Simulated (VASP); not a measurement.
## A VASP study of YCo2Ge2 (PBEsol): structure first, properties next

Aim: relax YCo2Ge2 with PBEsol, compute its properties on that cell and hold them against experiment. The steps: magnetic order: ferromagnetic, magnetic order: antiferromagnetic within the cell, magnetic order: antiferromagnetic, q = (0, 0, 1/2), magnetic order: antiferromagnetic, q = (1/2, 1/2, 1/2), magnetic order: antiferromagnetic, q = (1/2, 0, 0), the orders side by side, first try, relaxing cell and atoms (PBEsol), second relaxation, density, ELF and potential (PBEsol), band structure (PBEsol), density of states (PBEsol) and independent-particle dielectric function (PBEsol). The start is a computed cell from the Materials Project.

Method: PBEsol, spin-polarised from a ferromagnetic start; plane waves and PAW (Y_sv, Co, Ge_d), in the first sound run; inputs show where later runs differ, in VASP 6.6.1.

**What experiment says.**

For YCo2Ge2, ThCr2Si2-type tetragonal (ground flux-grown single crystals, 300 K), “Thermodynamic and transport properties of single crystalline RCo2Ge2 (R = Y, La-Nd, Sm-Tm)” (2013, arxiv:1311.3321) gives, by powder x-ray diffraction: lattice constant a 3.97 ± 0.008 Å; lattice constant c 10.06 ± 0.02 Å.

## Step 1: Starting point

It takes space group I4/mmm (No. 139, tetragonal). Conventional cell: a = 3.931 Å, b = 3.931 Å, c = 10.051 Å, α = 90.00°, β = 90.00°, γ = 90.00°. Y has 8 Ge at 3.07 Å and 8 Co at 3.19 Å nearest. Nearest to Co lie 4 Ge at 2.31 Å and 4 Co at 2.78 Å and 4 Y at 3.19 Å. Nearest to Ge lie 4 Co at 2.31 Å and 1 Ge at 2.59 Å and 4 Y at 3.07 Å. Farther neighbours are not listed.

As a file:

```xyz
5
Lattice="0.0000 -3.9308 0.0000 -3.9308 0.0000 0.0000 1.9654 -1.9654 -5.0255" Properties=species:S:1:pos:R:3 pbc="T T T"
Y     0.0000    0.0000    0.0000
Co   -1.9654   -3.9308   -2.5128
Co    0.0000   -1.9654   -2.5128
Ge    0.0000   -3.9308   -3.7301
Ge   -1.9654   -1.9654   -1.2954
```

## Step 2: Magnetic order: ferromagnetic

The properties of a magnet depend on its order, so a few collinear patterns are compared first on the cell as listed, beginning with all moments parallel. PBEsol restores the gradient expansion of exchange and is tuned for the cells of solids.

The input, INCAR:

```
SYSTEM = YCo2Ge2
PREC = Accurate
ENCUT = 410
EDIFF = 1E-06
NELM = 100
ISMEAR = 1
SIGMA = 0.2
LREAL = .FALSE.
ALGO = Normal
GGA = PS
NBANDS = 40
ISPIN = 2
MAGMOM = 0 2 2 0 0
LASPH = .TRUE.
LMAXMIX = 4
LORBIT = 11
LWAVE = .FALSE.
LCHARG = .FALSE.
KPAR = 8
ISIF = 2
```

The input, POSCAR:

```
YCo2Ge2
1.0
    0.0000000000     -3.9307702158      0.0000000000
   -3.9307702158      0.0000000000      0.0000000000
    1.9653851079     -1.9653851079     -5.0255028353
Y Co Ge
1 2 2
Direct
    0.0000000000      0.0000000000      0.0000000000
    0.7500000000      0.7500000000      0.5000000000
    0.2500000000      0.2500000000      0.5000000000
    0.6288805400      0.3711194600      0.7422389200
    0.3711194600      0.6288805400      0.2577610800
```

The input, KPOINTS:

```
Automatic mesh
0
Gamma
6 6 6
0 0 0
```

Potentials, in the order of the species: Y_sv, Co and Ge_d (PBE family, release 64).

Command:

```sh
> mpirun -np 8 vasp_std
```

What it wrote:

```text
[banner, memory and clock lines left out]
running    8 mpi-ranks, on    1 nodes
 distrk:  each k-point on    1 cores,    8 groups
 distr:  one band on    1 cores,    1 groups

 POSCAR found type information on POSCAR Y CoGe
 POSCAR found :  3 types and       5 ions
|                                                                             |
|           W    W    AA    RRRRR   N    N  II  N    N   GGGG   !!!           |
|           W    W   A  A   R    R  NN   N  II  NN   N  G    G  !!!           |
|           W    W  A    A  R    R  N N  N  II  N N  N  G       !!!           |
|           W WW W  AAAAAA  RRRRR   N  N N  II  N  N N  G  GGG   !            |
|           WW  WW  A    A  R   R   N   NN  II  N   NN  G    G                |
|           W    W  A    A  R    R  N    N  II  N    N   GGGG   !!!           |
|                                                                             |
|     For optimal performance we recommend to set                             |
|       NCORE = 2 up to number-of-cores-per-socket                            |
|     NCORE specifies how many cores store one orbital (NPAR=cpu/NCORE).      |
|     This setting can greatly improve the performance of VASP for DFT.       |
|     The default, NCORE=1 might be grossly inefficient on modern             |
|     multi-core architectures or massively parallel machines. Do your        |
|     Unfortunately you need to use the default for GW and RPA                |
|     calculations (for HF NCORE is supported but not extensively tested      |
|     yet).                                                                   |
|                                                                             |

|                                                                             |
|               ----> ADVICE to this user running VASP <----                  |
|                                                                             |
|     You enforced a specific xc type in the INCAR file but a different       |
|     [... a line on the potential file left out ...]
|     I HOPE YOU KNOW WHAT YOU ARE DOING!                                     |
|                                                                             |

 LDA part: xc-table for (Slater+PW92), standard interpolation
 POSCAR, INCAR and KPOINTS ok, starting setup
 FFT: planning ... GRIDC
 FFT: planning ... GRID_SOFT
 FFT: planning ... GRID
 WAVECAR not read
 entering main loop
       N       E                     dE             d eps       ncg     rms          rms(c)
DAV:   1     0.479314040928E+03    0.47931E+03   -0.22021E+04  5928   0.285E+03
DAV:   2     0.426652085175E+02   -0.43665E+03   -0.41371E+03  4800   0.691E+02
DAV:   3    -0.342918641701E+02   -0.76957E+02   -0.75275E+02  5352   0.181E+02
DAV:   4    -0.387341004554E+02   -0.44422E+01   -0.44158E+01  6552   0.488E+01
DAV:   5    -0.388603193863E+02   -0.12622E+00   -0.12618E+00  6336   0.788E+00    0.361E+01
DAV:   6    -0.473188270978E+02   -0.84585E+01   -0.58906E+01  6480   0.769E+01    0.316E+01
DAV:   7    -0.358646881725E+02    0.11454E+02   -0.48170E+01  5592   0.679E+01    0.186E+01
DAV:   8    -0.357280632247E+02    0.13662E+00   -0.33239E+00  6680   0.116E+01    0.105E+01
DAV:   9    -0.355669687450E+02    0.16109E+00   -0.54938E-01  6560   0.622E+00    0.498E+00
DAV:  10    -0.355885783946E+02   -0.21610E-01   -0.83192E-02  6440   0.246E+00    0.198E+00
DAV:  11    -0.355921327344E+02   -0.35543E-02   -0.22824E-02  6552   0.109E+00    0.612E-01
DAV:  12    -0.355927721390E+02   -0.63940E-03   -0.79198E-03  6352   0.601E-01    0.337E-01
DAV:  13    -0.355926790310E+02    0.93108E-04   -0.14707E-03  6472   0.287E-01    0.138E-01
DAV:  14    -0.355926870845E+02   -0.80535E-05   -0.19330E-04  6024   0.906E-02    0.557E-02
DAV:  15    -0.355926890559E+02   -0.19714E-05   -0.16178E-05  6296   0.271E-02    0.212E-02
DAV:  16    -0.355926892077E+02   -0.15177E-06   -0.20623E-06  4456   0.103E-02
   1 F= -.35592689E+02 E0= -.35596374E+02  d E =0.110532E-01  mag=     0.0005
```

The job ended after 20 s (8 MPI ranks of AMD EPYC 9R45, shared host; peak memory 2.2 GiB; 2.1 min of CPU time).

The logs omit lines about the potential files and the build; timing stands in the text.

OUTCAR, selected parts (step 2):

```text
ion  position               nearest neighbor table
   1  0.000  0.000  0.000-   4 3.07   5 3.07   5 3.07   4 3.07   4 3.07   5 3.07   5 3.07   4 3.07
                             2 3.19   2 3.19   3 3.19   2 3.19   3 3.19   3 3.19   3 3.19   2 3.19
   2  0.750  0.750  0.500-   4 2.31   5 2.31   5 2.31   4 2.31   3 2.78   3 2.78   3 2.78   3 2.78
                             1 3.19   1 3.19   1 3.19   1 3.19
   3  0.250  0.250  0.500-   4 2.31   5 2.31   5 2.31   4 2.31   2 2.78   2 2.78   2 2.78   2 2.78
                             1 3.19   1 3.19   1 3.19   1 3.19
   4  0.629  0.371  0.742-   2 2.31   3 2.31   3 2.31   2 2.31   5 2.59   1 3.07   1 3.07   1 3.07
                             1 3.07
   5  0.371  0.629  0.258-   2 2.31   3 2.31   3 2.31   2 2.31   4 2.59   1 3.07   1 3.07   1 3.07
                             1 3.07

  LATTYP: Found a body centered tetragonal cell.
 ALAT       =     3.9307702158
 C/A-ratio  =     2.5570066727

 Subroutine GETGRP returns: Found 16 space group operations
 (whereof 16 operations were pure point group operations)

The static configuration has the point symmetry D_4h.

 Found     30 irreducible k-points:

   k-points           NKPTS =     30   k-points in BZ     NKDIM =     30   number of bands    NBANDS=     40

   dimension x,y,z NGX =    28 NGY =   28 NGZ =   40
   dimension x,y,z NGXF=    56 NGYF=   56 NGZF=   80

   ENCUT  =  410.0 eV  30.13 Ry    5.49 a.u.   6.49  6.49  9.48*2*pi/ulx,y,z

   NELECT =      57.0000    total number of electrons

 k-points in reciprocal lattice and weights: Automatic mesh
   0.00000000  0.00000000  0.00000000       0.005
   0.16666667  0.00000000 -0.00000000       0.037
   0.33333333  0.00000000 -0.00000000       0.037
   0.50000000  0.00000000  0.00000000       0.019
   0.16666667  0.16666667  0.00000000       0.019
   0.33333333  0.16666667 -0.00000000       0.074
   0.50000000  0.16666667  0.00000000       0.074
  -0.33333333  0.16666667  0.00000000       0.074
  -0.16666667  0.16666667  0.00000000       0.037
[...]
-0.16666667  0.16666667  0.33333333       0.019
   0.00000000  0.00000000  0.50000000       0.005

 average (electrostatic) potential at core
       1 -32.7155       2 -80.5403       3 -80.5403       4 -70.9633       5 -70.9633

 E-fermi :   7.5655

 spin component 1
 k-point     1 :       0.0000    0.0000    0.0000
  band No.  band energies     occupation
    ...
     26       6.7516      1.00000
     27       6.7516      1.00000
     28       6.8515      1.00000
     29       7.0719      1.00133
     30       7.3676      1.02401
     31       9.9607     -0.00000
     32       9.9607     -0.00000
     33      10.5415     -0.00000
     34      11.8106      0.00000
     35      12.0658      0.00000
    ...

 k-point     2 :       0.1667    0.0000   -0.0000
  band No.  band energies     occupation
    ...
     25       6.5118      1.00000
     26       6.5626      1.00000
     27       6.7071      1.00000
     28       6.7136      1.00000
     29       7.1706      1.00868
     30       7.7143      0.02562
     31       8.9682     -0.00000
     32       9.6274     -0.00000
     33      11.4350     -0.00000
     34      11.9600      0.00000
    ...

 k-point     3 :       0.3333    0.0000   -0.0000
  band No.  band energies     occupation
    ...
     24       6.1733      1.00000
     25       6.2165      1.00000
     26       6.3613      1.00000
     27       6.3974      1.00000
     28       6.6742      1.00000
     29       7.6825      0.08684
     30       7.8697     -0.02670
     31       9.0715     -0.00000
     32      10.3274     -0.00000
     33      10.5317     -0.00000
    ...

 k-point     4 :       0.5000    0.0000    0.0000
  band No.  band energies     occupation
    ...
     24       5.8773      1.00000
     25       6.0798      1.00000
     26       6.0843      1.00000
     27       6.3429      1.00000
     28       6.5807      1.00000
     29       7.7071      0.03741
     30       8.8688     -0.00000
     31       9.2354     -0.00000
     32      10.2941     -0.00000
     33      10.4944     -0.00000
    ...

 k-point     5 :       0.1667    0.1667    0.0000
  band No.  band energies     occupation
    ...
     25       6.4456      1.00000
     26       6.5270      1.00000
     27       6.6150      1.00000
     28       6.6172      1.00000
     29       7.0596      1.00101
     30       7.6816      0.08880
     31       8.0925     -0.00062
     32      10.7956     -0.00000
     33      11.2588     -0.00000
     34      11.3262     -0.00000
    ...

 k-point     6 :       0.3333    0.1667   -0.0000
  band No.  band energies     occupation
    ...
     25       6.2081      1.00000
     26       6.3646      1.00000
     27       6.4219      1.00000
     28       6.6464      1.00000
     29       7.1712      1.00876
     30       7.8775     -0.02491
     31       8.1869     -0.00005
     32      10.9236     -0.00000
     33      11.0646     -0.00000
     34      11.4928     -0.00000
    ...

  Total       -1.3091098     -1.3091098     -1.3240400      0.0000000      0.0000000     -0.0000000
  in kB      -27.0116939    -27.0116939    -27.3197582      0.0000000      0.0000000     -0.0000000
  external PRESSURE =     -27.1143820 kB  Pullay stress =       0.0000000 kB

  energy-cutoff  :      410.00
  volume of cell :       77.65
      direct lattice vectors                 reciprocal lattice vectors
     0.000000000 -3.930770216  0.000000000     0.000000000 -0.254403067  0.099492532
    -3.930770216  0.000000000  0.000000000    -0.254403067  0.000000000 -0.099492532
     1.965385108 -1.965385108 -5.025502835     0.000000000  0.000000000 -0.198985063

 POSITION                                       TOTAL-FORCE (eV/Angst)
 -----------------------------------------------------------------------------------
      0.00000      0.00000      0.00000        -0.000000      0.000000      0.000000
     -1.96539     -3.93077     -2.51275        -0.000000      0.000000      0.000000
      0.00000     -1.96539     -2.51275         0.000000     -0.000000      0.000000
     -0.00000     -3.93077     -3.73012         0.000000     -0.000000     -0.075750
     -1.96539     -1.96539     -1.29538        -0.000000      0.000000      0.075750
 -----------------------------------------------------------------------------------
    total drift:                               -0.000000     -0.000000      0.000000

  FREE ENERGIE OF THE ION-ELECTRON SYSTEM (eV)
  ---------------------------------------------------
  free  energy   TOTEN  =       -35.5926892077 eV

  energy  without entropy=      -35.6037424310  energy(sigma->0) =      -35.59637362

 total charge
# of ion       s       p       d       f       tot
--------------------------------------------------
    1        2.169   6.355   1.006   0.040   9.569
    2        0.429   0.516   7.451   0.000   8.396
    3        0.429   0.516   7.451   0.000   8.396
    4        1.119   1.360  10.100   0.000  12.579
    5        1.119   1.360  10.100   0.000  12.579
--------------------------------------------------
tot          5.265  10.106  36.108   0.040  51.519

 magnetization (x)
# of ion       s       p       d       f       tot
--------------------------------------------------
    1        0.000   0.000   0.000  -0.000   0.000
    2       -0.000  -0.000   0.000   0.000   0.000
    3       -0.000  -0.000   0.000   0.000   0.000
    4       -0.000  -0.000  -0.000   0.000  -0.000
    5       -0.000  -0.000  -0.000   0.000  -0.000
--------------------------------------------------
tot         -0.000  -0.000   0.001  -0.000   0.000

[... 6 further parts left out ...]
```

The k-mesh is coarse for a metal. The PAW data sets were made with PBE, which is usual practice but a small mismatch for other functionals. At this level the cell is under a tension of 2.7 GPa, so at these settings it is away from equilibrium.

Numbers from this step:

* SCF cycles: 16
* electrons: 57
* bands: 40
* irreducible k-points: 30
* symmetry operations: 16
* free energy (TOTEN): -35.59 eV
* energy at zero smearing: -35.60 eV
* Fermi energy: 7.566 eV
* pressure: -2.711 GPa
* moment of the cell, from the last line of the log: 0 μB
* metallic: yes

The spin moment in the PAW sphere vanishes on all atoms.

Force by atom:

```tsv
atom	x (eV/Å)	y (eV/Å)	z (eV/Å)	size
Y1	0.0000	0.0000	0.0000	0.0000
Co2	0.0000	0.0000	0.0000	0.0000
Co3	0.0000	0.0000	0.0000	0.0000
Ge4	0.0000	0.0000	-0.0757	0.0757
Ge5	0.0000	0.0000	0.0757	0.0757
```

The moments fall under 0.1 μB, and the mesh shows no gap.

[end of part 1 of 7]

[Lines on the potential files, build, host, timing and source positions are cut from VASP's logs without a mark.]

[Logs are printed without paths, hosts, clocks, repeated set-up lines and the standing remarks that a program may print on its own settings, such as how far it seeks lower states.]

[Hosts, paths, dates, database ids (printed as entryN), source tags and the programs' standing remarks are cut or masked in the printed files.]

[A measured line is paired with the nearest computed mode of its activity, which favours agreement.]

[In band tables of VASP the shares of atoms and orbitals are scaled to a sum of 1 inside the atoms' spheres.]
